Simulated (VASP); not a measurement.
# Fe (P6_3/mmc) in VASP: notebook

The runs below take Fe through single point, relaxation of shape and atoms at fixed volume, with PBEsol.

Program: VASP 6.6.1. These are calculated values, not measurements. Logs are shortened: lines on timing, memory, paths and dates and some standing lists are left out, and cuts for length are marked.

## Step 1: The crystal as given

Symmetry: P6_3/mmc, No. 194, hexagonal system. Conventional cell: a = 2.404 Å, b = 2.404 Å, c = 3.803 Å, α = 90.00°, β = 90.00°, γ = 120.00°. Fe (site symmetry -6m2) is surrounded by 12 Fe at 2.35 to 2.40 Å.

This isn't the form of Fe at room conditions, which is bcc.

## Step 2: Single point, PBEsol

INCAR reads:

```
PREC     = Accurate       # precision mode
ENCUT    = 520            # plane-wave cutoff, eV
EDIFF    = 1E-7           # SCF threshold, eV
ISMEAR   = 1              # smearing method
SIGMA    = 0.2            # smearing width, eV
LREAL    = False          # projectors in reciprocal space
LASPH    = True           # aspherical terms in the spheres
NELM     = 100            # most SCF steps
ALGO     = Normal         # electronic algorithm
ISIF     = 2              # what is computed and relaxed
LWAVE    = False          # write WAVECAR
LCHARG   = False          # write CHGCAR
GGA      = PS             # functional
NBANDS   = 15             # bands
```

KPOINTS reads:

```
Automatic mesh
0
Gamma
  24 24 12
```

POSCAR reads:

```
Fe
1.0
    2.4036676312      0.0000000000      0.0000000000
   -1.2018338156      2.0816372309      0.0000000000
    0.0000000000      0.0000000000      3.8030825848
Fe
2
Direct
    0.3333333333      0.6666666667      0.2500000000
    0.6666666667      0.3333333333      0.7500000000
```

Potentials or basis: VASP PAW PBE potentials, release 64 (Fe).

Started as:

```bash
> cat potpaw_PBE.64/Fe/POTCAR > POTCAR
> mpirun -np 1 vasp_std > vasp.out
```

OUTCAR:

```text
PREC = Accurate
   ENCUT = 520
   EDIFF = 1E-7
   ISMEAR = 1
   LREAL = False
   LASPH = True
   NELM = 100
   ISIF = 2
   GGA = PS

 ion  position               nearest neighbor table
   1  0.333  0.667  0.250-   2 2.35   2 2.35   2 2.35   2 2.35   2 2.35   2 2.35
   2  0.667  0.333  0.750-   1 2.35   1 2.35   1 2.35   1 2.35   1 2.35   1 2.35

  LATTYP: Found a hexagonal cell.
 ALAT       =     2.4036676312
 C/A-ratio  =     1.5821998580

  Lattice vectors:

 A1 = (   2.4036676312,   0.0000000000,   0.0000000000)
 A2 = (  -1.2018338156,   2.0816372309,   0.0000000000)
 A3 = (   0.0000000000,   0.0000000000,   3.8030825848)

Analysis of symmetry for initial positions (statically):
=====================================================================
 Subroutine PRICEL returns:
 Original cell was already a primitive cell.

 Routine SETGRP: Setting up the symmetry group for a
 hexagonal supercell.

 Subroutine GETGRP returns: Found 24 space group operations
 (whereof 12 operations were pure point group operations)
 out of a pool of 24 trial point group operations.

The static configuration has the point symmetry D_3d.
 The point group associated with its full space group is D_6h.

Analysis of symmetry for dynamics (positions and initial velocities):
=====================================================================
 Subroutine PRICEL returns:
 Original cell was already a primitive cell.

 Routine SETGRP: Setting up the symmetry group for a
 hexagonal supercell.

 Subroutine GETGRP returns: Found 24 space group operations
 (whereof 12 operations were pure point group operations)
 out of a pool of 24 trial point group operations.

The dynamic configuration has the point symmetry D_3d.
 The point group associated with its full space group is D_6h.

 Subroutine INISYM returns: Found 24 space group operations
 (whereof 12 operations are pure point group operations),
 and found     1 'primitive' translations

----------------------------------------------------------------------------------------

                                     Primitive cell

  volume of cell :      19.0290

  direct lattice vectors                    reciprocal lattice vectors
     2.403667631  0.000000000  0.000000000     0.416030897  0.240195550  0.000000000
    -1.201833816  2.081637231  0.000000000     0.000000000  0.480391100  0.000000000
     0.000000000  0.000000000  3.803082585     0.000000000  0.000000000  0.262944592

[... 93 lines left out ...]
   PSTRESS=    0.0 pullay stress
   NELECT =      16.0000    total number of electrons
   NUPDOWN=      -1.0000    fix difference up-down
   EMIN   =  10.00;   EMAX   =-10.00  energy-range for DOS
   EFERMI =   0.00;   METHOD = LEGACY
   ISMEAR =     1;   SIGMA  =   0.20  broadening in eV -4-tet -1-fermi 0-gaus
   EFERMI_NEDOS =   21; number of points for ismear=-14 and -15
   IALGO  =     38    algorithm
   IMIX   =      4    mixing-type and parameters
     AMIX     =   0.40;   BMIX     =  1.00
     AMIX_MAG =   1.60;   BMIX_MAG =  1.00
  volume/ion in A,a.u.               =       9.51        64.21
  Fermi-wavevector in a.u.,A,eV,Ry     =   1.545171  2.919949 32.484617  2.387552
  Thomas-Fermi vector in A             =   2.650587
   LORBIT       =      0    0 simple, 1 ext, 2 COOP (PROOUT), +10 PAW based schemes
   GGA     = PS    functional components
   LHFCALC =     F    Hartree Fock is set to
   AEXX    =    0.0000 exact exchange contribution
   IVDW    =     0    specifies the selected vdW correction
   LEPSILON=     F    determine dielectric tensor
   LRPA    =     F    only Hartree local field effects (RPA)
 non-spin polarized calculation
 Methfessel and Paxton  Order N= 1 SIGMA  =   0.20
  energy-cutoff  :      520.00
  volume of cell :       19.03
 maximum number of plane-waves:       537
 NGX is ok and might be reduce to    18
   NGX =  9   NGY =  9   NGZ = 15

 number of electron      15.9999994 magnetization

 Free energy of the ion-electron system (eV)
  ---------------------------------------------------
  ext. energy  EPLUGINS =         0.00000000
  ---------------------------------------------------
  free energy    TOTEN  =       -17.85370175 eV

  energy without entropy =      -17.85347036  energy(sigma->0) =      -17.85362462

 E-fermi :   7.5459     XC(G=0): -14.3593

 val. band max:        7.5448678643   @ k =   0.2500   0.0417   0.1667
 cond. band min:       7.5459684432   @ k =   0.2917   0.0417   0.0833
 fundamental gap:      0.0011005790
 Fermi energy:         7.5459431245

 k-point     1 :       0.0000    0.0000    0.0000
  band No.  band energies     occupation
      1      -1.8124      2.00000
      2       2.1572      2.00000
      3       5.7082      2.00000
      4       5.7082      2.00000
      5       5.8466      2.00000
      6       6.2280      2.00000
      7       6.2280      2.00000
      8       6.6157      2.00000
      9       6.6157      2.00000
     10       8.0760     -0.00115
     11       8.3361     -0.00000
     12       8.3361     -0.00000
     13      17.0064      0.00000
     14      30.0029      0.00000
[... 401 lines left out ...]
      2       2.7656      2.00000
      3       2.9687      2.00000
      4       5.2620      2.00000
      5       5.3729      2.00000
      6       5.8584      2.00000
      7       6.3620      2.00000
      8       8.4575     -0.00000
      9       8.6562     -0.00000
     10       8.7317     -0.00000
     11      10.4040     -0.00000
     12      12.9838      0.00000
     13      19.3929      0.00000
     14      20.2147      0.00000
     15      22.7240      0.00000

 [... further k-points ...]

------------------------ aborting loop because EDIFF is reached ----------------------------------------

  FORCE on cell =-STRESS in cart. coord.  units (eV):
  Direction    XX          YY          ZZ          XY          YZ          ZX
  --------------------------------------------------------------------------------------
  -------------------------------------------------------------------------------------
  Total        1.2104840      1.2104840      1.1873291      0.0000000     -0.0000000      0.0000000
  in kB      101.9188241    101.9188241     99.9692618      0.0000000     -0.0000000      0.0000000
  external PRESSURE =     101.2689700 kB  Pullay stress =       0.0000000 kB

 VOLUME and BASIS-vectors are now :
 -----------------------------------------------------------------------------
  energy-cutoff  :      520.00
  volume of cell :       19.03
      direct lattice vectors                 reciprocal lattice vectors
     2.403667631  0.000000000  0.000000000     0.416030897  0.240195550  0.000000000
    -1.201833816  2.081637231  0.000000000     0.000000000  0.480391100  0.000000000
     0.000000000  0.000000000  3.803082585     0.000000000  0.000000000  0.262944592

 POSITION                                       TOTAL-FORCE (eV/Angst)
 -----------------------------------------------------------------------------------
     -0.00000      1.38776      0.95077         0.000000     -0.000000      0.000000
      1.20183      0.69388      2.85231        -0.000000      0.000000      0.000000
 -----------------------------------------------------------------------------------
    total drift:                                0.000000     -0.000000     -0.000000

  FREE ENERGIE OF THE ION-ELECTRON SYSTEM (eV)
  ---------------------------------------------------
  free  energy   TOTEN  =       -17.8537017504 eV

  energy  without entropy=      -17.8534703637  energy(sigma->0) =      -17.85362462
```

OSZICAR:

```text
N       E                     dE             d eps       ncg     rms          rms(c)
DAV:   1     0.743419021595E+02    0.74342E+02   -0.72593E+03 13114   0.145E+03
DAV:   2    -0.192880924171E+02   -0.93630E+02   -0.83468E+02 12810   0.245E+02
DAV:   3    -0.212581112673E+02   -0.19700E+01   -0.18956E+01 15666   0.515E+01
DAV:   4    -0.212699796201E+02   -0.11868E-01   -0.11867E-01 15015   0.343E+00
DAV:   5    -0.212701311465E+02   -0.15153E-03   -0.15152E-03 15701   0.385E-01    0.198E+01
DAV:   6    -0.180469676573E+02    0.32232E+01   -0.12163E+01 14378   0.759E+01    0.187E+00
DAV:   7    -0.178981829430E+02    0.14878E+00   -0.70301E-01 15358   0.164E+01    0.108E+00
DAV:   8    -0.178680283283E+02    0.30155E-01   -0.40536E-03 19371   0.980E-01    0.547E-01
DAV:   9    -0.178536920887E+02    0.14336E-01   -0.24725E-03 19250   0.610E-01    0.654E-02
DAV:  10    -0.178537229325E+02   -0.30844E-04   -0.17541E-04 16743   0.237E-01    0.424E-02
DAV:  11    -0.178537012302E+02    0.21702E-04   -0.14768E-05 16802   0.875E-02    0.300E-03
DAV:  12    -0.178537013603E+02   -0.13016E-06   -0.78131E-07 14280   0.107E-02    0.204E-03
DAV:  13    -0.178537015801E+02   -0.21979E-06   -0.10374E-08  8344   0.127E-03    0.501E-04
DAV:  14    -0.178537017557E+02   -0.17553E-06   -0.23356E-09  7378   0.514E-04    0.572E-05
DAV:  15    -0.178537017504E+02    0.52673E-08   -0.40068E-10  7112   0.249E-04
   1 F= -.17853702E+02 E0= -.17853625E+02  d E =-.231387E-03
```

stdout:

```text
POSCAR found type information on POSCAR Fe
 POSCAR found :  1 types and       2 ions
 scaLAPACK will be used
 -----------------------------------------------------------------------------
|                                                                             |
|                                                                             |
|     You enforced a specific xc type in the INCAR file but a different       |
|     I HOPE YOU KNOW WHAT YOU ARE DOING!                                     |
|                                                                             |
 -----------------------------------------------------------------------------

 LDA part: xc-table for (Slater+PW92), standard interpolation
 POSCAR, INCAR and KPOINTS ok, starting setup
 FFT: planning ... GRIDC
 FFT: planning ... GRID_SOFT
 FFT: planning ... GRID
 WAVECAR not read
 entering main loop
```

Wall time 3.1 min (1 thread of Intel Xeon Platinum 8375C at 2.90GHz (Ice Lake), shared host); peak memory 0.21 GiB.

What came out:

- Free energy: -17.8537 eV
- Pressure: 10.1 GPa
- Band gap on the k mesh: none (metal or under the smearing width)

Levels at points of the mesh, in eV from the Fermi level:
```
           k point  band 6  band 7  band 8  band 9  band 10  band 11
(0.00, 0.00, 0.00)   -1.32   -1.32   -0.93   -0.93     0.53     0.79
(0.50, 0.00, 0.00)   -1.68   -1.18    0.91    1.16     1.20     2.92
(0.00, 0.00, 0.50)   -1.96   -1.96   -1.96    0.36     0.36     0.36
(0.50, 0.00, 0.50)   -0.72    0.11    0.11    1.07     1.07     2.65
```

Caveat: the PAW data sets were made with another functional, which shifts forces and pressure a little; the run has no spin polarisation.

(Part 1 of 2 ends here.)
